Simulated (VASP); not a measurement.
# HgPt (P4/mmm) in VASP: notebook

The runs below take HgPt through single point, with PBEsol.

All numbers are computed with VASP 6.6.1; they aren't measurements. Logs are shortened: lines on timing, memory, paths and dates and some standing lists are left out, and cuts for length are marked.

### 1 The cell of the first run

It takes space group P4/mmm (No. 123, tetragonal). The conventional cell has a = 2.882 Å, b = 2.882 Å, c = 3.882 Å, α = 90.00°, β = 90.00°, γ = 90.00°. Within 3.7 Å of Hg (site symmetry 4/mmm) lie 8 Pt at 2.81 Å and 4 Hg at 2.88 Å. Within 3.7 Å of Pt (site symmetry 4/mmm) lie 8 Hg at 2.81 Å and 4 Pt at 2.88 Å.

### 2 Single point, PBEsol (strain -0.030 along x and y, +0.015 along z)

INCAR

```
SYSTEM = HgPt
PREC = Accurate
ENCUT = 520
EDIFF = 1E-6
ISMEAR = 0
SIGMA = 0.15
LREAL = .False.
LASPH = .True.
NELM = 80
ALGO = Fast
ISIF = 2
LWAVE = .False.
LCHARG = .False.
GGA = PS
NBANDS = 18
```

KPOINTS

```
Automatic mesh
0
Gamma
  16 16 12
  0 0 0
```

POSCAR

```
HgPt
1.0
    2.8818700000      0.0000000000      0.0000000000
    0.0000000000      2.8818700000      0.0000000000
    0.0000000000      0.0000000000      3.8823750000
Hg Pt
1 1
Direct
    0.0000000000      0.0000000000      0.0000000000
    0.5000000000      0.5000000000      0.5000000000
```

Potentials or basis: VASP PAW PBE potentials, release 64 (Hg, Pt).

On the command line:

```sh
$ cat potpaw_PBE.64/Hg/POTCAR potpaw_PBE.64/Pt/POTCAR > POTCAR
$ mpirun -np 1 vasp_std > vasp.out
```

OUTCAR:

```text
SYSTEM = HgPt
   PREC = Accurate
   ENCUT = 520
   EDIFF = 1E-6
   ISMEAR = 0
   LREAL = .False.
   LASPH = .True.
   NELM = 80
   ISIF = 2
   GGA = PS

 ion  position               nearest neighbor table
   1  0.000  0.000  0.000-   2 2.81   2 2.81   2 2.81   2 2.81   2 2.81   2 2.81   2 2.81   2 2.81

   2  0.500  0.500  0.500-   1 2.81   1 2.81   1 2.81   1 2.81   1 2.81   1 2.81   1 2.81   1 2.81

  LATTYP: Found a simple tetragonal cell.
 ALAT       =     2.8818700000
 C/A-ratio  =     1.3471721486

  Lattice vectors:

 A1 = (   2.8818700000,   0.0000000000,   0.0000000000)
 A2 = (   0.0000000000,   2.8818700000,   0.0000000000)
 A3 = (   0.0000000000,   0.0000000000,   3.8823750000)

Analysis of symmetry for initial positions (statically):
=====================================================================
 Subroutine PRICEL returns:
 Original cell was already a primitive cell.

 Routine SETGRP: Setting up the symmetry group for a
 simple tetragonal supercell.

 Subroutine GETGRP returns: Found 16 space group operations
 (whereof 16 operations were pure point group operations)
 out of a pool of 16 trial point group operations.

The static configuration has the point symmetry D_4h.

Analysis of symmetry for dynamics (positions and initial velocities):
=====================================================================
 Subroutine PRICEL returns:
 Original cell was already a primitive cell.

 Routine SETGRP: Setting up the symmetry group for a
 simple tetragonal supercell.

 Subroutine GETGRP returns: Found 16 space group operations
 (whereof 16 operations were pure point group operations)
 out of a pool of 16 trial point group operations.

The dynamic configuration has the point symmetry D_4h.

 Subroutine INISYM returns: Found 16 space group operations
 (whereof 16 operations are pure point group operations),
 and found     1 'primitive' translations

----------------------------------------------------------------------------------------

                                     Primitive cell

  volume of cell :      32.2438

  direct lattice vectors                    reciprocal lattice vectors
     2.881870000  0.000000000  0.000000000     0.346996915  0.000000000  0.000000000
     0.000000000  2.881870000  0.000000000     0.000000000  0.346996915  0.000000000
     0.000000000  0.000000000  3.882375000     0.000000000  0.000000000  0.257574294

  length of vectors
     2.881870000  2.881870000  3.882375000     0.346996915  0.346996915  0.257574294

  position of ions in fractional coordinates (direct lattice)
     0.000000000  0.000000000  0.000000000
     0.500000000  0.500000000  0.500000000

  ion indices of the primitive-cell ions
   primitive index   ion index
                 1           1
                 2           2

----------------------------------------------------------------------------------------

 KPOINTS: Automatic mesh

Automatic generation of k-mesh.
 Grid dimensions read from file:
 generate k-points for:   16   16   12

 Generating k-lattice:

  Cartesian coordinates                     Fractional coordinates (reciprocal lattice)
     0.021687307  0.000000000  0.000000000     0.062500000  0.000000000  0.000000000
     0.000000000  0.021687307  0.000000000     0.000000000  0.062500000  0.000000000
     0.000000000  0.000000000  0.021464525     0.000000000  0.000000000  0.083333333

  Length of vectors
     0.021687307  0.021687307  0.021464525

  Shift w.r.t. Gamma in fractional coordinates (k-lattice)
     0.000000000  0.000000000  0.000000000

 Subroutine IBZKPT returns following result:
 ===========================================

 Found    315 irreducible k-points:

 Following reciprocal coordinates:
            Coordinates               Weight
  0.000000  0.000000  0.000000      1.000000
  0.062500  0.000000  0.000000      4.000000
  0.125000  0.000000  0.000000      4.000000
  0.187500  0.000000  0.000000      4.000000
  0.250000  0.000000  0.000000      4.000000
  0.312500  0.000000  0.000000      4.000000
[... 16 lines left out ...]
  0.437500  0.125000  0.000000      8.000000
  0.500000  0.125000  0.000000      4.000000
 [... further k-points ...]
   k-points           NKPTS =    315   k-points in BZ     NKDIM =    315   number of bands    NBANDS=     18
   number of dos      NEDOS =    301   number of ions     NIONS =      2
   total plane-waves  NPLWV =  17280
   dimension x,y,z NGX =    24 NGY =   24 NGZ =   30
   dimension x,y,z NGXF=    48 NGYF=   48 NGZF=   60
   ions per type =               1   1
   NGX,Y,Z   is equivalent  to a cutoff of  13.84, 13.84, 12.85 a.u.
   NGXF,Y,Z  is equivalent  to a cutoff of  27.69, 27.69, 25.69 a.u.
 SYSTEM =  HgPt
   PREC   = accura    normal or accurate (medium, high low for compatibility)
   ISTART =      0    job   : 0-new  1-cont  2-samecut
   ICHARG =      2    charge: 1-file 2-atom 10-const
   ISPIN  =      1    spin polarized calculation?
   LNONCOLLINEAR =      F non collinear calculations
   LSORBIT =      F    spin-orbit coupling
   LASPH  =      T    aspherical Exc in radial PAW
   ENCUT  =  520.0 eV  38.22 Ry    6.18 a.u.   5.36  5.36  7.22*2*pi/ulx,y,z
   NELM   =     80;   NELMIN=  2; NELMDL= -5     # of ELM steps
   EDIFF  = 0.1E-05   stopping-criterion for ELM
   LREAL  =      F    real-space projection
   EDIFFG = 0.1E-04   stopping-criterion for IOM
   NSW    =      0    number of steps for IOM
   IBRION =     -1    ionic relax: 0-MD 1-quasi-New 2-CG
   NFREE  =      0    steps in history (QN), initial steepest desc. (CG)
   ISIF   =      2    stress and relaxation
   ISYM   =      2    0-nonsym 1-usesym 2-fastsym
   POTIM  = 0.5000    time-step for ionic-motion
   TEBEG  =    0.0;   TEEND  =   0.0 temperature during run
   PSTRESS=    0.0 pullay stress
   NELECT =      22.0000    total number of electrons
   NUPDOWN=      -1.0000    fix difference up-down
   EMIN   =  10.00;   EMAX   =-10.00  energy-range for DOS
   EFERMI =   0.00;   METHOD = LEGACY
   ISMEAR =     0;   SIGMA  =   0.15  broadening in eV -4-tet -1-fermi 0-gaus
   EFERMI_NEDOS =   21; number of points for ismear=-14 and -15
   IALGO  =     68    algorithm
   IMIX   =      4    mixing-type and parameters
     AMIX     =   0.40;   BMIX     =  1.00
     AMIX_MAG =   1.60;   BMIX_MAG =  1.00
[... 22 lines left out ...]
  ---------------------------------------------------
  ext. energy  EPLUGINS =         0.00000000
  ---------------------------------------------------
  free energy    TOTEN  =        -7.43582430 eV

  energy without entropy =       -7.42929310  energy(sigma->0) =       -7.43255870

 E-fermi :   7.9833     XC(G=0): -13.2188

 val. band max:        7.9739694034   @ k =   0.5000   0.4375   0.2500
 cond. band min:       7.9948730217   @ k =   0.3125   0.3125   0.4167
 fundamental gap:      0.0209036184
 Fermi energy:         7.9832652472

 k-point     1 :       0.0000    0.0000    0.0000
  band No.  band energies     occupation
      1      -3.2454      2.00000
      2      -1.2627      2.00000
      3      -1.0454      2.00000
      4       0.7559      2.00000
      5       0.7559      2.00000
      6       1.5415      2.00000
[... 10 lines left out ...]
     17      24.6733      0.00000
     18      26.4644      0.00000

 k-point     2 :       0.0625    0.0000    0.0000
  band No.  band energies     occupation
      1      -3.1519      2.00000
      2      -1.2187      2.00000
      3      -0.9973      2.00000
      4       0.7155      2.00000
      5       0.7724      2.00000
      6       1.5066      2.00000
[... 10 lines left out ...]
     17      24.9738      0.00000
     18      25.9431      0.00000

 k-point     3 :       0.1250    0.0000    0.0000
  band No.  band energies     occupation
      1      -2.8788      2.00000
      2      -1.1063      2.00000
      3      -0.8399      2.00000
      4       0.6022      2.00000
      5       0.8199      2.00000
      6       1.4085      2.00000
[... 10 lines left out ...]
     17      24.6720      0.00000
     18      25.6066      0.00000

 k-point     4 :       0.1875    0.0000    0.0000
  band No.  band energies     occupation
      1      -2.4515      2.00000
      2      -0.9514      2.00000
      3      -0.5634      2.00000
      4       0.4373      2.00000
      5       0.8929      2.00000
      6       1.2653      2.00000
[... 10 lines left out ...]
     17      23.4593      0.00000
     18      25.5678      0.00000

 k-point     5 :       0.2500    0.0000    0.0000
  band No.  band energies     occupation
      1      -1.9274      2.00000
      2      -0.7464      2.00000
      3      -0.1880      2.00000
      4       0.2498      2.00000
      5       0.9821      2.00000
      6       1.1015      2.00000
[... 10 lines left out ...]
     17      23.3587      0.00000
     18      25.2837      0.00000

 k-point     6 :       0.3125    0.0000    0.0000
  band No.  band energies     occupation
      1      -1.4239      2.00000
      2      -0.4576      2.00000
      3       0.0692      2.00000
      4       0.2689      2.00000
      5       0.9430      2.00000
      6       1.0752      2.00000
[... 10 lines left out ...]
     17      22.6375      0.00000
     18      24.8959      0.00000

 k-point     7 :       0.3750    0.0000    0.0000
  band No.  band energies     occupation
      1      -1.0792      2.00000
      2      -0.0952      2.00000
      3      -0.0790      2.00000
      4       0.8112      2.00000
      5       0.8123      2.00000
      6       1.1574      2.00000
[... 10 lines left out ...]
     17      22.4765      0.00000
     18      24.4479      0.00000

 k-point     8 :       0.4375    0.0000    0.0000
  band No.  band energies     occupation
      1      -0.9039      2.00000
      2      -0.1756      2.00000
      3       0.1950      2.00000
      4       0.7268      2.00000
      5       1.2142      2.00000
      6       1.3667      2.00000
[... 10 lines left out ...]
     17      24.0146      0.00000
     18      24.0195      0.00000
[... 229 lines left out ...]
     17      24.0329      0.00000
     18      25.9065      0.00000

 k-point    20 :       0.2500    0.1250    0.0000
  band No.  band energies     occupation
      1      -1.5897      2.00000
      2      -0.5386      2.00000
      3      -0.1583      2.00000
      4       0.1752      2.00000
      5       0.7549      2.00000
      6       0.9927      2.00000
[... 10 lines left out ...]
     17      23.7098      0.00000
     18      25.7596      0.00000

 k-point    21 :       0.3125    0.1250    0.0000
  band No.  band energies     occupation
      1      -1.1004      2.00000
      2      -0.3364      2.00000
      3      -0.0108      2.00000
      4       0.1534      2.00000
      5       0.7539      2.00000
      6       1.0321      2.00000
[... 10 lines left out ...]
     17      22.6887      0.00000
     18      24.8664      0.00000

 k-point    22 :       0.3750    0.1250    0.0000
  band No.  band energies     occupation
      1      -0.7381      2.00000
      2      -0.1641      2.00000
      3      -0.1231      2.00000
      4       0.2296      2.00000
      5       0.7469      2.00000
      6       1.4709      2.00000
[... 10 lines left out ...]
     17      21.3647      0.00000
     18      23.7563      0.00000

 k-point    23 :       0.4375    0.1250    0.0000
  band No.  band energies     occupation
      1      -0.5245      2.00000
      2      -0.2642      2.00000
      3       0.0212      2.00000
      4       0.1957      2.00000
      5       0.7382      2.00000
      6       2.1025      2.00000
[... 10 lines left out ...]
     17      20.9318      0.00000
     18      22.8462      0.00000

 k-point    24 :       0.5000    0.1250    0.0000
  band No.  band energies     occupation
      1      -0.4491      2.00000
      2      -0.2989      2.00000
      3       0.0414      2.00000
      4       0.2012      2.00000
      5       0.7343      2.00000
      6       2.4370      2.00000
[... 10 lines left out ...]
     17      21.4462      0.00000
     18      22.3156      0.00000

 [... further k-points ...]

------------------------ aborting loop because EDIFF is reached ----------------------------------------

  FORCE on cell =-STRESS in cart. coord.  units (eV):
  Direction    XX          YY          ZZ          XY          YZ          ZX
  --------------------------------------------------------------------------------------
  -------------------------------------------------------------------------------------
  Total        3.0847152      3.0847152      2.7451188      0.0000000     -0.0000000      0.0000000
  in kB      153.2778498    153.2778498    136.4034893      0.0000000     -0.0000000      0.0000000
  external PRESSURE =     147.6530630 kB  Pullay stress =       0.0000000 kB

 VOLUME and BASIS-vectors are now :
 -----------------------------------------------------------------------------
  energy-cutoff  :      520.00
  volume of cell :       32.24
      direct lattice vectors                 reciprocal lattice vectors
     2.881870000  0.000000000  0.000000000     0.346996915  0.000000000  0.000000000
     0.000000000  2.881870000  0.000000000     0.000000000  0.346996915  0.000000000
     0.000000000  0.000000000  3.882375000     0.000000000  0.000000000  0.257574294

 POSITION                                       TOTAL-FORCE (eV/Angst)
 -----------------------------------------------------------------------------------
      0.00000      0.00000      0.00000         0.000000      0.000000      0.000000
      1.44094      1.44094      1.94119         0.000000      0.000000      0.000000
 -----------------------------------------------------------------------------------
    total drift:                                0.000000      0.000000     -0.000000

  FREE ENERGIE OF THE ION-ELECTRON SYSTEM (eV)
  ---------------------------------------------------
  free  energy   TOTEN  =        -7.4358242984 eV

  energy  without entropy=       -7.4292930998  energy(sigma->0) =       -7.43255870
```

Run time: 86 s. Hardware: 1 thread of Intel Xeon Platinum 8259CL at 2.50GHz (Skylake/Cascade Lake), shared host; peak memory 0.3 GiB.

Results:

```
Free energy            : -7.4358 eV
Pressure               : 14.8 GPa
Band gap on the k mesh : zero (bands 11 and 12 overlap by 4.10 eV)
```

Levels at points of the mesh, in eV from the Fermi level:
```tsv
k point	band 8	band 9	band 10	band 11	band 12	band 13	band 14	band 15
(0.00, 0.00, 0.00)	-3.32	-1.16	-1.16	-0.80	0.84	6.51	9.04	9.04
(0.50, 0.00, 0.00)	-4.21	-3.32	-2.47	-1.74	1.13	8.46	9.62	10.14
(0.50, 0.50, 0.00)	-1.64	-1.40	-0.13	-0.13	0.22	4.58	6.08	9.20
(0.00, 0.00, 0.50)	-4.85	-2.81	-2.25	-2.25	-0.95	14.22	14.22	14.76
(0.50, 0.00, 0.50)	-2.26	-1.65	-1.45	-1.18	-1.07	2.79	3.52	13.63
(0.50, 0.50, 0.50)	-4.76	-1.90	0.23	2.18	5.83	6.04	6.04	6.14
```

Caveat: the cell differs from its parent crystal (strain -0.030 along x and y, +0.015 along z); the cell stands under pressure; the PAW data sets were made with another functional, which shifts forces and pressure a little; spin-orbit coupling is left out, which moves the levels of the heavy elements.

### 3 Single point, PBEsol (strain -0.015 along x and y, -0.015 along z)

INCAR

```
SYSTEM = HgPt
ALGO = Fast ; EDIFF = 1E-6
ENCUT = 520 ; GGA = PS
ISIF = 2 ; ISMEAR = 0
LASPH = .True. ; LCHARG = .False.
LREAL = .False. ; LWAVE = .False.
NBANDS = 18 ; NELM = 100
PREC = Accurate ; SIGMA = 0.15
```

KPOINTS

```
k-points
0
Gamma
  16 16 12
  0 0 0
```

POSCAR

```
HgPt
1.0
    2.9264350000      0.0000000000      0.0000000000
    0.0000000000      2.9264350000      0.0000000000
    0.0000000000      0.0000000000      3.7676250000
Hg Pt
1 1
Direct
    0.0000000000      0.0000000000      0.0000000000
    0.5000000000      0.5000000000      0.5000000000
```

Potentials or basis: VASP PAW PBE potentials, release 64 (Hg, Pt).

On the command line:

```sh
$ cat potpaw_PBE.64/Hg/POTCAR potpaw_PBE.64/Pt/POTCAR > POTCAR
$ mpirun -np 1 vasp_std > vasp.out
```

It took 81 s on 1 thread of Intel Xeon Platinum 8259CL at 2.50GHz (Skylake/Cascade Lake), shared host; peak memory 0.3 GiB.

Results (log left out):

* Free energy: -7.4386 eV
* Pressure: 14.7 GPa
* Band gap on the k mesh: zero (bands 11 and 12 overlap by 4.03 eV)

Stress tensor (GPa, compression positive):
```
14.24  0.00  0.00
 0.00 14.24  0.00
 0.00  0.00 15.54
```

Levels at points of the mesh, in eV from the Fermi level:
```
           k point  band 7  band 8  band 9  band 10  band 11  band 12  band 13  band 14  band 15  band 16
(0.00, 0.00, 0.00)   -4.23   -3.20   -1.25    -1.25    -0.98     1.41     7.17     8.46     8.46    14.60
(0.50, 0.00, 0.00)   -4.38   -4.23   -3.61    -2.64    -1.89     0.82     9.02    10.20    10.55    11.19
(0.50, 0.50, 0.00)   -1.58   -1.58   -1.55    -0.42    -0.42    -0.05     4.39     5.58     9.51    10.25
(0.00, 0.00, 0.50)   -6.46   -4.82   -2.57    -2.46    -2.46    -1.19    14.06    14.06    14.38    14.60
(0.50, 0.00, 0.50)   -3.80   -2.22   -1.65    -1.54    -1.24    -1.13     2.90     3.34    13.38    13.67
(0.50, 0.50, 0.50)   -4.87   -4.87   -1.83    -0.04     1.80     5.33     6.08     6.08     6.23     6.23
```

Caveat: the cell differs from its parent crystal (strain -0.015 along x and y, -0.015 along z); the cell stands under pressure; the PAW data sets were made with another functional, which shifts forces and pressure a little; spin-orbit coupling is left out, which moves the levels of the heavy elements.

### 4 Single point, PBEsol (strain -0.030 along x and y, +0.030 along z)

INCAR

```
SYSTEM = HgPt
ALGO = Fast
EDIFF = 1E-6
ENCUT = 520
GGA = PS
ISIF = 2
ISMEAR = 0
LASPH = .True.
LCHARG = .False.
LREAL = .False.
LWAVE = .False.
NBANDS = 18
NELM = 60
PREC = Accurate
SIGMA = 0.15
```

KPOINTS is that of step 3.

POSCAR

```
HgPt
1.0
    2.8818700000      0.0000000000      0.0000000000
    0.0000000000      2.8818700000      0.0000000000
    0.0000000000      0.0000000000      3.9397500000
Hg Pt
1 1
Direct
    0.0000000000      0.0000000000      0.0000000000
    0.5000000000      0.5000000000      0.5000000000
```

On the command line:

```sh
$ cat potpaw_PBE.64/Hg/POTCAR potpaw_PBE.64/Pt/POTCAR > POTCAR
$ mpirun -np 1 vasp_std > vasp.out
```

Run time: 86 s. Hardware: 1 thread of Intel Xeon Platinum 8259CL at 2.50GHz (Skylake/Cascade Lake), shared host; peak memory 0.3 GiB.

The run converged. Its results:

```yaml
Free_energy: -7.4704 eV
Pressure: 11.1 GPa
Band_gap_on_the_k_mesh: zero (bands 11 and 12 overlap by 4.08 eV)
```

Stress tensor (GPa, compression positive):
```
12.05  0.00  0.00
 0.00 12.05  0.00
 0.00  0.00  9.32
```

Levels at points of the mesh, in eV from the Fermi level:
```csv
k point,band 7,band 8,band 9,band 10,band 11,band 12,band 13,band 14,band 15,band 16
"(0.00, 0.00, 0.00)",-4.32,-3.32,-1.13,-1.13,-0.73,0.70,6.15,9.19,9.19,14.55
"(0.50, 0.00, 0.00)",-4.42,-4.11,-3.23,-2.36,-1.66,1.20,8.20,9.32,9.90,10.66
"(0.50, 0.50, 0.00)",-1.66,-1.66,-1.36,0.00,0.00,0.30,4.51,6.12,9.06,9.97
"(0.00, 0.00, 0.50)",-6.30,-4.76,-2.81,-2.14,-2.14,-0.86,14.14,14.14,14.78,14.86
"(0.50, 0.00, 0.50)",-3.91,-2.19,-1.62,-1.35,-1.14,-1.05,2.67,3.50,13.70,13.96
"(0.50, 0.50, 0.50)",-4.62,-4.62,-1.87,0.30,2.24,5.89,5.92,5.92,6.10,6.10
```

Caveat: the cell differs from its parent crystal (strain -0.030 along x and y, +0.030 along z); the cell stands under pressure; the PAW data sets were made with another functional, which shifts forces and pressure a little; spin-orbit coupling is left out, which moves the levels of the heavy elements.

### 5 Summary

```csv
cell,gap on the mesh (eV),pressure (GPa)
"a = 2.882, b = 2.882, c = 3.882 Å, 2 atoms",none,14.8
"a = 2.926, b = 2.926, c = 3.768 Å, 2 atoms",none,14.7
"a = 2.882, b = 2.882, c = 3.940 Å, 2 atoms",none,11.1
```

Alike in all rows: task single point; level PBEsol; potentials or basis VASP PAW PBE potentials, release 64 (Hg, Pt); no spin polarisation; k mesh 16 × 16 × 12; cutoff (eV) 520; smearing gaussian 0.15 eV.

Caveats: the cell stands under pressure; the PAW data sets were made with another functional, which shifts forces and pressure a little; spin-orbit coupling is left out, which moves the levels of the heavy elements.

Absolute energies hang on the potentials; compare differences alone.

The gap in the log of VASP goes by the Fermi energy; the results here count the filled bands.